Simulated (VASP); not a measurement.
# Gap, carriers and strain in GeI2 (P-3m1), part 7 of 11

Aim: the gap of GeI2, the masses at its band edges and their response to strain. The start is a cell from a database of measured crystal structures.

VASP 6.6.1, plane waves and PAW; the level of theory is named at each step.

So far, least gap on mesh and path (eV): step 3 (bands on a dense mesh, PBEsol) 1.80; step 5 (bands with spin-orbit coupling, PBEsol, spin-orbit coupling) 1.66; step 8 (bands on the mesh of the strain series, PBEsol) 1.80; step 10 (bands of the strained cell, strain hydrostatic -0.5 %, PBEsol) 1.78.

The database entry behind the starting cell has ideal inner coordinates that were not refined, so it need not match the best structure at ambient conditions.

## 12. Bands of the strained cell, strain hydrostatic 0.5 %

Level of this step: PBEsol; plane waves and PAW (Ge_d, I) (VASP).

Input file INCAR:

```
SYSTEM = GeI2
PREC = Accurate
ENCUT = 410
EDIFF = 1E-06
NELM = 100
ISMEAR = 0
SIGMA = 0.02
LREAL = .FALSE.
ALGO = Normal
GGA = PS
NBANDS = 27
LORBIT = 11
LWAVE = .FALSE.
LCHARG = .FALSE.
KPAR = 4
ISIF = 2
```

Input file POSCAR:

```
GeI2
1.0
    4.1506500362      0.0000000000      0.0000000000
   -2.0753250181      3.5945683737      0.0000000000
    0.0000000000      0.0000000000      6.8239500000
Ge I
1 2
Direct
    0.0000000000      0.0000000000      0.0000000000
    0.3333333330      0.6666666670      0.2561177047
    0.6666666670      0.3333333330      0.7438822953
```

Input file KPOINTS:

```
Automatic mesh
0
Gamma
8 8 4
0 0 0
```

Input file KPOINTS_OPT:

```
Line mode
16
Line-mode
Reciprocal
  0.00000000   0.00000000   0.00000000 GAMMA
  0.50000000   0.00000000   0.00000000 M

  0.50000000   0.00000000   0.00000000 M
  0.33333333   0.33333333   0.00000000 K

  0.33333333   0.33333333   0.00000000 K
  0.00000000   0.00000000   0.00000000 GAMMA

  0.00000000   0.00000000   0.00000000 GAMMA
  0.00000000   0.00000000   0.50000000 A

  0.00000000   0.00000000   0.50000000 A
  0.50000000   0.00000000   0.50000000 L

  0.50000000   0.00000000   0.50000000 L
  0.33333333   0.33333333   0.50000000 H

  0.33333333   0.33333333   0.50000000 H
  0.00000000   0.00000000   0.50000000 A

  0.50000000   0.00000000   0.50000000 L
  0.50000000   0.00000000   0.00000000 M

  0.33333333   0.33333333   0.00000000 K
  0.33333333   0.33333333   0.50000000 H
```

PAW data sets: Ge_d and I (PBE family, release 64).

Started as:

```sh
$ mpirun -np 4 vasp_std
```

Output:

```text
[... set-up lines as in an earlier step ...]
 entering main loop
       N       E                     dE             d eps       ncg     rms          rms(c)
DAV:   1     0.200732352832E+03    0.20073E+03   -0.10550E+04  2440   0.138E+03
DAV:   2     0.208597677681E+02   -0.17987E+03   -0.16700E+03  2049   0.459E+02
DAV:   3    -0.816695624071E+01   -0.29027E+02   -0.28749E+02  2306   0.965E+01
DAV:   4    -0.943022489102E+01   -0.12633E+01   -0.12622E+01  2310   0.229E+01
[...]
DAV:  10    -0.942924636245E+01   -0.29164E-05   -0.27021E-05  2366   0.260E-02    0.144E-02
DAV:  11    -0.942924908253E+01   -0.27201E-05   -0.31944E-06  2090   0.105E-02    0.364E-03
DAV:  12    -0.942924948435E+01   -0.40182E-06   -0.35856E-07  1651   0.340E-03
   1 F= -.94292495E+01 E0= -.94292495E+01  d E =-.211790E-34
 Start KPOINTS_OPT (optional k-point list driver)
k-point batch [1-35\144]
       N       E                     dE             ncg
DAV:   1    -0.674281697460E+03   -0.21628E+05     2372
DAV:   2    -0.708718093850E+04   -0.64129E+04     2167
DAV:   3    -0.810376145950E+04   -0.10166E+04     2268
DAV:   4    -0.814938532816E+04   -0.45624E+02     2316
[...]
DAV:   8    -0.815079229636E+04   -0.27637E-04     2197
DAV:   9    -0.815079229769E+04   -0.13356E-05     1509
DAV:  10    -0.815079229789E+04   -0.19207E-06     1300
[...]
k-point batch [141-144\144]
       N       E                     dE             ncg
DAV:   1     0.224645933147E+05   -0.33912E+04      274
DAV:   2     0.217430730120E+05   -0.72152E+03      256
DAV:   3     0.216325919752E+05   -0.11048E+03      258
DAV:   4     0.216279861557E+05   -0.46058E+01      256
DAV:   5     0.216278553266E+05   -0.13083E+00      293
DAV:   6     0.216278488680E+05   -0.64586E-02      304
DAV:   7     0.216278486100E+05   -0.25793E-03      298
DAV:   8     0.216278486076E+05   -0.24295E-05      280
DAV:   9     0.216278486075E+05   -0.84077E-07      200
```

The job ended after 42 s (4 MPI ranks of Intel Xeon 6975P-C (Granite Rapids), shared host; peak memory 0.99 GiB; 2.7 min of CPU time).

OUTCAR, selected parts (step 12):

```text
  Total        0.3732481      0.3732481      0.1545238      0.0000000      0.0000000      0.0000000
  in kB        5.8736696      5.8736696      2.4316851      0.0000000      0.0000000      0.0000000
  external PRESSURE =       4.7263414 kB  Pullay stress =       0.0000000 kB

 POSITION                                       TOTAL-FORCE (eV/Angst)
 -----------------------------------------------------------------------------------
      0.00000      0.00000      0.00000         0.000000     -0.000000      0.000000
     -0.00000      2.39638      1.74773        -0.000000      0.000000     -0.000012
      2.07533      1.19819      5.07622         0.000000     -0.000000      0.000012
 -----------------------------------------------------------------------------------
    total drift:                               -0.000000     -0.000000     -0.000000

  FREE ENERGIE OF THE ION-ELECTRON SYSTEM (eV)
  ---------------------------------------------------
  free  energy   TOTEN  =        -9.4292494843 eV

  energy  without entropy=       -9.4292494843  energy(sigma->0) =       -9.42924948

[... 2 parts as in an earlier step ...]

[... 1 further part left out ...]
[key lines of the parts left out:]
E-fermi :   3.7659
```

The run ends at a pressure of 0.47 GPa.

## 13. Strained cell, atoms relaxed, strain along x -0.5 %

Changes to INCAR since step 12:

```diff
@@ -10,3 +10,3 @@
 GGA = PS
-NBANDS = 27
+NBANDS = 20
 LORBIT = 11
@@ -15,2 +15,5 @@
 KPAR = 4
+IBRION = 2
+NSW = 30
 ISIF = 2
+EDIFFG = -0.003
```

Input file POSCAR:

```
GeI2
1.0
    4.1093500358      0.0000000000      0.0000000000
   -2.0546750179      3.5766849490      0.0000000000
    0.0000000000      0.0000000000      6.7900000000
Ge I
1 2
Direct
    0.0000000000      0.0000000000      0.0000000000
    0.3333333330      0.6666666670      0.2583347488
    0.6666666670      0.3333333330      0.7416652512
```

KPOINTS is that of step 12.

Started as:

```sh
$ mpirun -np 4 vasp_std
```

Output:

```text
[... set-up lines as in an earlier step ...]
 entering main loop
       N       E                     dE             d eps       ncg     rms          rms(c)
DAV:   1     0.195040334439E+03    0.19504E+03   -0.11389E+04  3636   0.182E+03
DAV:   2     0.163631674910E+02   -0.17868E+03   -0.17132E+03  3588   0.482E+02
DAV:   3    -0.839911066789E+01   -0.24762E+02   -0.24473E+02  3712   0.117E+02
DAV:   4    -0.941842895236E+01   -0.10193E+01   -0.10183E+01  3644   0.266E+01
[...]
DAV:  10    -0.941882807931E+01    0.92951E-06   -0.38212E-05  3648   0.549E-02    0.138E-02
DAV:  11    -0.941883150529E+01   -0.34260E-05   -0.50094E-06  3568   0.143E-02    0.261E-03
DAV:  12    -0.941883164142E+01   -0.13612E-06   -0.21291E-07  2392   0.414E-03
   1 F= -.94188316E+01 E0= -.94188316E+01  d E =-.941883E+01
[...]
2 F= -.94188890E+01 E0= -.94188890E+01  d E =-.573688E-04
[...]
3 F= -.94189718E+01 E0= -.94189718E+01  d E =-.140148E-03
[...]
4 F= -.94189726E+01 E0= -.94189726E+01  d E =-.140975E-03
[...]
5 F= -.94189748E+01 E0= -.94189748E+01  d E =-.218964E-05
 trial-energy change:   -0.000002  1 .order   -0.000002   -0.000003   -0.000002
 step:   4.8285(harm=  4.8285)  dis= 0.00085  next Energy=    -9.418976 (dE=-0.374E-05)
 reached required accuracy - stopping structural energy minimisation
```

The job ended after 42 s (4 MPI ranks; peak memory 1.1 GiB).

Parts of OUTCAR (step 13):

```text
  Total        0.7274666      0.6095090      0.2920469      0.0000000     -0.0189367      0.0000000
  in kB       11.6788497      9.7851421      4.6885613      0.0000000     -0.3040119      0.0000000
  external PRESSURE =       8.7175177 kB  Pullay stress =       0.0000000 kB

 POSITION                                       TOTAL-FORCE (eV/Angst)
 -----------------------------------------------------------------------------------
      4.10935      0.00000      0.00000         0.000000      0.000000      0.000000
     -0.00000      2.38104      1.75848        -0.000000     -0.002193     -0.001418
      2.05468      1.19564      5.03152         0.000000      0.002193      0.001418
 -----------------------------------------------------------------------------------
    total drift:                               -0.000000      0.000000     -0.000000

  FREE ENERGIE OF THE ION-ELECTRON SYSTEM (eV)
  ---------------------------------------------------
  free  energy   TOTEN  =        -9.4189748063 eV

  energy  without entropy=       -9.4189748063  energy(sigma->0) =       -9.41897481

[... 1 part as in an earlier step ...]

[... 3 further parts left out ...]
[key lines of the parts left out:]
E-fermi :   4.0821
```

The run keeps the 4 symmetry operations of its start, so it cannot find a distortion of lower symmetry.

Step by step:

| step | energy less that of the first step (eV) | largest force (eV/Å) |
| --- | --- | --- |
| 1 | 0.0000 | 0.0260 |
| 2 | -0.0001 | 0.0198 |
| 3 | -0.0001 | 0.0043 |
| 4 | -0.0001 | 0.0040 |
| 5 | -0.0001 | 0.0026 |

Final coordinates:

```cif
data_structure
_symmetry_space_group_name_H-M 'P 1'
_symmetry_Int_Tables_number 1
_cell_length_a 4.1094
_cell_length_b 4.1248
_cell_length_c 6.7900
_cell_angle_alpha 90.000
_cell_angle_beta 90.000
_cell_angle_gamma 119.876
_cell_volume 99.80
loop_
_atom_site_label
_atom_site_type_symbol
_atom_site_fract_x
_atom_site_fract_y
_atom_site_fract_z
_atom_site_occupancy
Ge1 Ge 0.00000 0.00000 0.00000 1
I2 I 0.33286 0.66571 0.25898 1
I3 I 0.66714 0.33429 0.74102 1
```

From the first step to the last the energy fell by 0.000 eV, and the largest move was 0.006 Å (I3 and 1 other atom alike).

## 14. Bands of the strained cell, strain along x -0.5 %

Changes to INCAR since step 13:

```diff
@@ -10,3 +10,3 @@
 GGA = PS
-NBANDS = 20
+NBANDS = 27
 LORBIT = 11
@@ -15,5 +15,2 @@
 KPAR = 4
-IBRION = 2
-NSW = 30
 ISIF = 2
-EDIFFG = -0.003
```

Input file POSCAR:

```
GeI2
1.0
    4.1093500358      0.0000000000      0.0000000000
   -2.0546750179      3.5766849490      0.0000000000
    0.0000000000      0.0000000000      6.7900000000
Ge I
1 2
Direct
    0.0000000000      0.0000000000      0.0000000000
    0.3328562381      0.6657124773      0.2589808873
    0.6671437619      0.3342875227      0.7410191127
```

KPOINTS is that of step 13.

Input file KPOINTS_OPT:

```
Line mode
16
Line-mode
Reciprocal
  0.00000000   0.00000000   0.00000000 GAMMA
 -0.66500417   0.33250208   0.00000000 X

 -0.66500417   0.33250208   0.00000000 X
 -0.50000000   0.00000000   0.00000000 S

 -0.50000000   0.00000000   0.00000000 S
 -0.50000000   0.00000000   0.50000000 R

 -0.50000000   0.00000000   0.50000000 R
 -0.66500417   0.33250208   0.50000000 A

 -0.66500417   0.33250208   0.50000000 A
  0.00000000   0.00000000   0.50000000 Z

  0.00000000   0.00000000   0.50000000 Z
  0.00000000   0.00000000   0.00000000 GAMMA

  0.00000000   0.00000000   0.00000000 GAMMA
  0.00000000  -0.50000000   0.00000000 Y

  0.00000000  -0.50000000   0.00000000 Y
 -0.33499583  -0.33250208   0.00000000 X1

 -0.33499583  -0.33250208   0.00000000 X1
 -0.33499583  -0.33250208   0.50000000 A1

 -0.33499583  -0.33250208   0.50000000 A1
  0.00000000  -0.50000000   0.50000000 T

  0.00000000  -0.50000000   0.50000000 T
  0.00000000  -0.50000000   0.00000000 Y

  0.00000000   0.00000000   0.50000000 Z
  0.00000000  -0.50000000   0.50000000 T
```

Started as:

```sh
$ mpirun -np 4 vasp_std
```

Output:

```text
[... set-up lines as in an earlier step ...]
 entering main loop
       N       E                     dE             d eps       ncg     rms          rms(c)
DAV:   1     0.202435546061E+03    0.20244E+03   -0.10599E+04  5358   0.133E+03
DAV:   2     0.206023886912E+02   -0.18183E+03   -0.16920E+03  4747   0.459E+02
DAV:   3    -0.814940227587E+01   -0.28752E+02   -0.28451E+02  5134   0.961E+01
DAV:   4    -0.941596715185E+01   -0.12666E+01   -0.12656E+01  5079   0.228E+01
[...]
DAV:  10    -0.941897190249E+01   -0.10437E-05   -0.27986E-05  5206   0.294E-02    0.142E-02
DAV:  11    -0.941897447044E+01   -0.25680E-05   -0.29613E-06  4699   0.974E-03    0.384E-03
DAV:  12    -0.941897486087E+01   -0.39042E-06   -0.35343E-07  3661   0.321E-03
   1 F= -.94189749E+01 E0= -.94189749E+01  d E =-.127395E-22
 Start KPOINTS_OPT (optional k-point list driver)
k-point batch [1-78\192]
       N       E                     dE             ncg
DAV:   1    -0.130661361052E+04   -0.53097E+05     5396
DAV:   2    -0.154799896441E+05   -0.14173E+05     4696
DAV:   3    -0.177090670138E+05   -0.22291E+04     5148
DAV:   4    -0.178072777695E+05   -0.98211E+02     5217
[...]
DAV:   8    -0.178102723146E+05   -0.55938E-04     4860
DAV:   9    -0.178102723170E+05   -0.24097E-05     3829
DAV:  10    -0.178102723175E+05   -0.42977E-06     3146
[...]
k-point batch [157-192\192]
       N       E                     dE             ncg
DAV:   1     0.330993461334E+05   -0.23411E+05     2509
DAV:   2     0.266038872574E+05   -0.64955E+04     2189
DAV:   3     0.255988146433E+05   -0.10051E+04     2392
DAV:   4     0.255562603798E+05   -0.42554E+02     2405
[...]
DAV:   8     0.255549639478E+05   -0.24469E-04     2239
DAV:   9     0.255549639467E+05   -0.10846E-05     1780
DAV:  10     0.255549639465E+05   -0.22969E-06     1457
```

Elapsed: 63 s, on 4 MPI ranks; peak memory 1.3 GiB.

Parts of OUTCAR (step 14):

```text
  Total        0.7309383      0.6142952      0.2956546      0.0000000     -0.0180848      0.0000000
  in kB       11.7345844      9.8619794      4.7464796      0.0000000     -0.2903352      0.0000000
  external PRESSURE =       8.7810145 kB  Pullay stress =       0.0000000 kB

 POSITION                                       TOTAL-FORCE (eV/Angst)
 -----------------------------------------------------------------------------------
      0.00000      0.00000      0.00000        -0.000000      0.000000      0.000000
     -0.00000      2.38104      1.75848         0.000000     -0.002326     -0.001403
      2.05468      1.19564      5.03152         0.000000      0.002326      0.001403
 -----------------------------------------------------------------------------------
    total drift:                                0.000000      0.000000     -0.000000

  FREE ENERGIE OF THE ION-ELECTRON SYSTEM (eV)
  ---------------------------------------------------
  free  energy   TOTEN  =        -9.4189748609 eV

  energy  without entropy=       -9.4189748609  energy(sigma->0) =       -9.41897486

[... 1 part as in an earlier step ...]

[... 2 further parts left out ...]
[key lines of the parts left out:]
E-fermi :   4.0293
```

The electronic bands at the labelled points (eV, zero at the valence-band top; v1 is the highest filled band, c1 the lowest empty one):

| point | v4 | v3 | v2 | v1 | c1 | c2 | c3 | c4 |
| --- | --- | --- | --- | --- | --- | --- | --- | --- |
| Γ | -1.34 | -1.33 | -1.25 | -1.23 | 2.10 | 2.55 | 2.57 | 6.27 |
| 0.53 of the way | -2.18 | -2.10 | -1.34 | -0.47 | 2.90 | 3.06 | 3.34 | 5.72 |
| X | -3.57 | -2.51 | -2.50 | -1.14 | 3.92 | 3.93 | 4.22 | 6.30 |
| 0.47 of the way | -3.38 | -2.38 | -2.17 | -0.86 | 3.27 | 3.37 | 4.20 | 5.08 |
| S | -2.85 | -2.51 | -1.28 | -0.81 | 2.23 | 2.98 | 4.19 | 4.25 |
| 0.47 of the way | -2.78 | -2.06 | -1.45 | -1.23 | 2.55 | 3.23 | 3.42 | 4.49 |
| R | -2.66 | -2.00 | -1.67 | -1.41 | 2.56 | 2.98 | 3.54 | 4.70 |
| 0.53 of the way | -3.28 | -1.61 | -1.54 | -0.71 | 2.66 | 2.89 | 3.39 | 5.56 |
| A | -3.91 | -1.47 | -1.47 | -0.34 | 2.62 | 2.63 | 3.36 | 7.00 |
| 0.53 of the way | -2.63 | -1.82 | -1.75 | -0.26 | 2.51 | 3.53 | 3.55 | 5.48 |
| Z | -1.45 | -1.08 | -1.06 | -0.01 | 1.79 | 2.35 | 2.37 | 5.90 |
| 0.47 of the way | -1.41 | -1.14 | -1.12 | -0.36 | 1.94 | 2.44 | 2.46 | 6.15 |
| Γ | -1.34 | -1.33 | -1.25 | -1.23 | 2.10 | 2.55 | 2.57 | 6.27 |
| 0.47 of the way | -2.25 | -1.32 | -1.05 | -0.35 | 2.28 | 2.90 | 3.24 | 5.26 |
| Y | -2.82 | -2.50 | -1.25 | -0.78 | 2.27 | 3.01 | 4.20 | 4.25 |
| 0.47 of the way | -3.33 | -2.39 | -2.02 | -0.80 | 3.20 | 3.22 | 4.21 | 4.93 |
| X1 | -3.57 | -2.51 | -2.50 | -1.14 | 3.92 | 3.93 | 4.22 | 6.30 |
| 0.47 of the way | -3.74 | -2.02 | -2.01 | -0.79 | 3.32 | 3.32 | 3.84 | 6.54 |
| A1 | -3.91 | -1.47 | -1.47 | -0.34 | 2.62 | 2.63 | 3.36 | 7.00 |
| 0.53 of the way | -3.17 | -1.62 | -1.56 | -0.80 | 2.65 | 2.99 | 3.39 | 5.38 |
| T | -2.62 | -2.00 | -1.64 | -1.41 | 2.57 | 3.02 | 3.56 | 4.70 |
| 0.47 of the way | -2.72 | -1.96 | -1.46 | -1.31 | 2.67 | 3.26 | 3.31 | 4.55 |
| Y | -2.82 | -2.50 | -1.25 | -0.78 | 2.27 | 3.01 | 4.20 | 4.25 |
| jump to Z | -1.45 | -1.08 | -1.06 | -0.01 | 1.79 | 2.35 | 2.37 | 5.90 |
| 0.47 of the way | -2.20 | -2.09 | -1.31 | -0.55 | 2.80 | 3.08 | 3.57 | 5.35 |
| T | -2.62 | -2.00 | -1.64 | -1.41 | 2.57 | 3.02 | 3.56 | 4.70 |

Of the projections kept (Ge, I), the largest for each band there; the rest of the weight can lie on other orbitals:

| point | v4 | v3 | v2 | v1 | c1 | c2 | c3 | c4 |
| --- | --- | --- | --- | --- | --- | --- | --- | --- |
| Γ | I 0.85 | I 0.83 | I 0.97 | I 0.97 | Ge 0.55 | Ge 0.68 | Ge 0.68 | I 0.61 |
| X | I 0.74 | I 0.96 | I 0.96 | I 0.72 | Ge 0.50 | I 0.51 | Ge 0.55 | I 0.87 |
| S | I 0.78 | I 0.87 | I 0.97 | I 0.79 | Ge 0.62 | Ge 0.61 | I 0.77 | I 0.52 |
| R | I 0.76 | I 0.86 | I 0.98 | I 0.79 | Ge 0.60 | I 0.55 | Ge 0.56 | I 0.67 |
| A | I 0.77 | I 0.97 | I 0.97 | I 0.74 | Ge 0.57 | Ge 0.58 | Ge 0.66 | I 0.95 |
| Z | I 0.85 | I 0.97 | I 0.97 | I 0.70 | Ge 0.67 | Ge 0.71 | Ge 0.71 | I 0.81 |

Between step 8 and this run (strain along x -0.5 %) the value for the least gap on mesh and path moves from 1.80 eV to 1.79 eV.

## 15. Strained cell, atoms relaxed, strain along x 0.5 %

Changes to INCAR since step 14:

```diff
@@ -10,3 +10,3 @@
 GGA = PS
-NBANDS = 27
+NBANDS = 20
 LORBIT = 11
@@ -15,2 +15,5 @@
 KPAR = 4
+IBRION = 2
+NSW = 30
 ISIF = 2
+EDIFFG = -0.003
```

Input file POSCAR:

```
GeI2
1.0
    4.1506500362      0.0000000000      0.0000000000
   -2.0753250181      3.5766849490      0.0000000000
    0.0000000000      0.0000000000      6.7900000000
Ge I
1 2
Direct
    0.0000000000      0.0000000000      0.0000000000
    0.3333333330      0.6666666670      0.2583347488
    0.6666666670      0.3333333330      0.7416652512
```

KPOINTS is that of step 14.

Started as:

```sh
$ mpirun -np 4 vasp_std
```

Output:

```text
[... set-up lines as in an earlier step ...]
 entering main loop
       N       E                     dE             d eps       ncg     rms          rms(c)
DAV:   1     0.193857460489E+03    0.19386E+03   -0.11313E+04  3648   0.180E+03
DAV:   2     0.166457239674E+02   -0.17721E+03   -0.16972E+03  3548   0.489E+02
DAV:   3    -0.840198650748E+01   -0.25048E+02   -0.24758E+02  3804   0.117E+02
DAV:   4    -0.942789567083E+01   -0.10259E+01   -0.10250E+01  3652   0.268E+01
[...]
DAV:  10    -0.942523901384E+01   -0.23443E-06   -0.34938E-05  3704   0.516E-02    0.142E-02
DAV:  11    -0.942524252034E+01   -0.35065E-05   -0.49099E-06  3548   0.140E-02    0.342E-03
DAV:  12    -0.942524267417E+01   -0.15383E-06   -0.23602E-07  2416   0.405E-03
   1 F= -.94252427E+01 E0= -.94252427E+01  d E =-.942524E+01
[...]
2 F= -.94252958E+01 E0= -.94252958E+01  d E =-.530824E-04
[...]
3 F= -.94253783E+01 E0= -.94253783E+01  d E =-.135610E-03
[...]
4 F= -.94253810E+01 E0= -.94253810E+01  d E =-.138351E-03
[...]
5 F= -.94253831E+01 E0= -.94253831E+01  d E =-.202787E-05
 trial-energy change:   -0.000002  1 .order   -0.000002   -0.000002   -0.000001
 step:   4.8161(harm=  4.8161)  dis= 0.00078  next Energy=    -9.425384 (dE=-0.322E-05)
 reached required accuracy - stopping structural energy minimisation
```

Elapsed: 35 s, on 4 MPI ranks; peak memory 1 GiB.

From OUTCAR (step 15):

```text
  Total        0.4298242      0.5434618      0.2441467      0.0000000      0.0174086      0.0000000
  in kB        6.8317951      8.6379973      3.8805638      0.0000000      0.2766994      0.0000000
  external PRESSURE =       6.4501187 kB  Pullay stress =       0.0000000 kB

 POSITION                                       TOTAL-FORCE (eV/Angst)
 -----------------------------------------------------------------------------------
      2.07533      3.57668      0.00000         0.000000      0.000000      0.000000
     -0.00000      2.38793      1.74974        -0.000000      0.001974      0.001336
      2.07533      1.18876      5.04026         0.000000     -0.001974     -0.001336
 -----------------------------------------------------------------------------------
    total drift:                               -0.000000      0.000000      0.000000

  FREE ENERGIE OF THE ION-ELECTRON SYSTEM (eV)
  ---------------------------------------------------
  free  energy   TOTEN  =        -9.4253830530 eV

  energy  without entropy=       -9.4253830530  energy(sigma->0) =       -9.42538305

[... 2 parts as in an earlier step ...]

[... 2 further parts left out ...]
[key lines of the parts left out:]
E-fermi :   3.8786
```

The steps of the relaxation:

| step | energy less that of the first step (eV) | largest force (eV/Å) |
| --- | --- | --- |
| 1 | 0.0000 | 0.0248 |
| 2 | -0.0001 | 0.0194 |
| 3 | -0.0001 | 0.0046 |
| 4 | -0.0001 | 0.0037 |
| 5 | -0.0001 | 0.0024 |

The relaxed structure:

```
Ge I
1.0
     4.15065    0.00000    0.00000
    -2.07533    3.57668    0.00000
     0.00000    0.00000    6.79000
Ge I
1 2
Direct
  0.00000 0.00000 0.00000
  0.33382 0.66764 0.25769
  0.66618 0.33236 0.74231
```

From the first step to the last the energy fell by 0.000 eV, and the largest move was 0.006 Å (I2 and 1 other atom alike).

(Continued in part 8 of 11.)

[Lines on the potential files, build, host, timing and source positions are cut from VASP's logs without a mark.]

[Logs are printed without paths, hosts, clocks, repeated set-up lines and the standing remarks that a program may print on its own settings, such as how far it seeks lower states.]

[Hosts, paths, dates, database ids (printed as entryN), source tags and the programs' standing remarks are cut or masked in the printed files.]

[In band tables of VASP the shares of atoms and orbitals are scaled to a sum of 1 inside the atoms' spheres.]

[Gaps and slopes under strain along one axis are those of the sampled path and mesh points; where strain splits equal valleys, another of them can be the edge.]
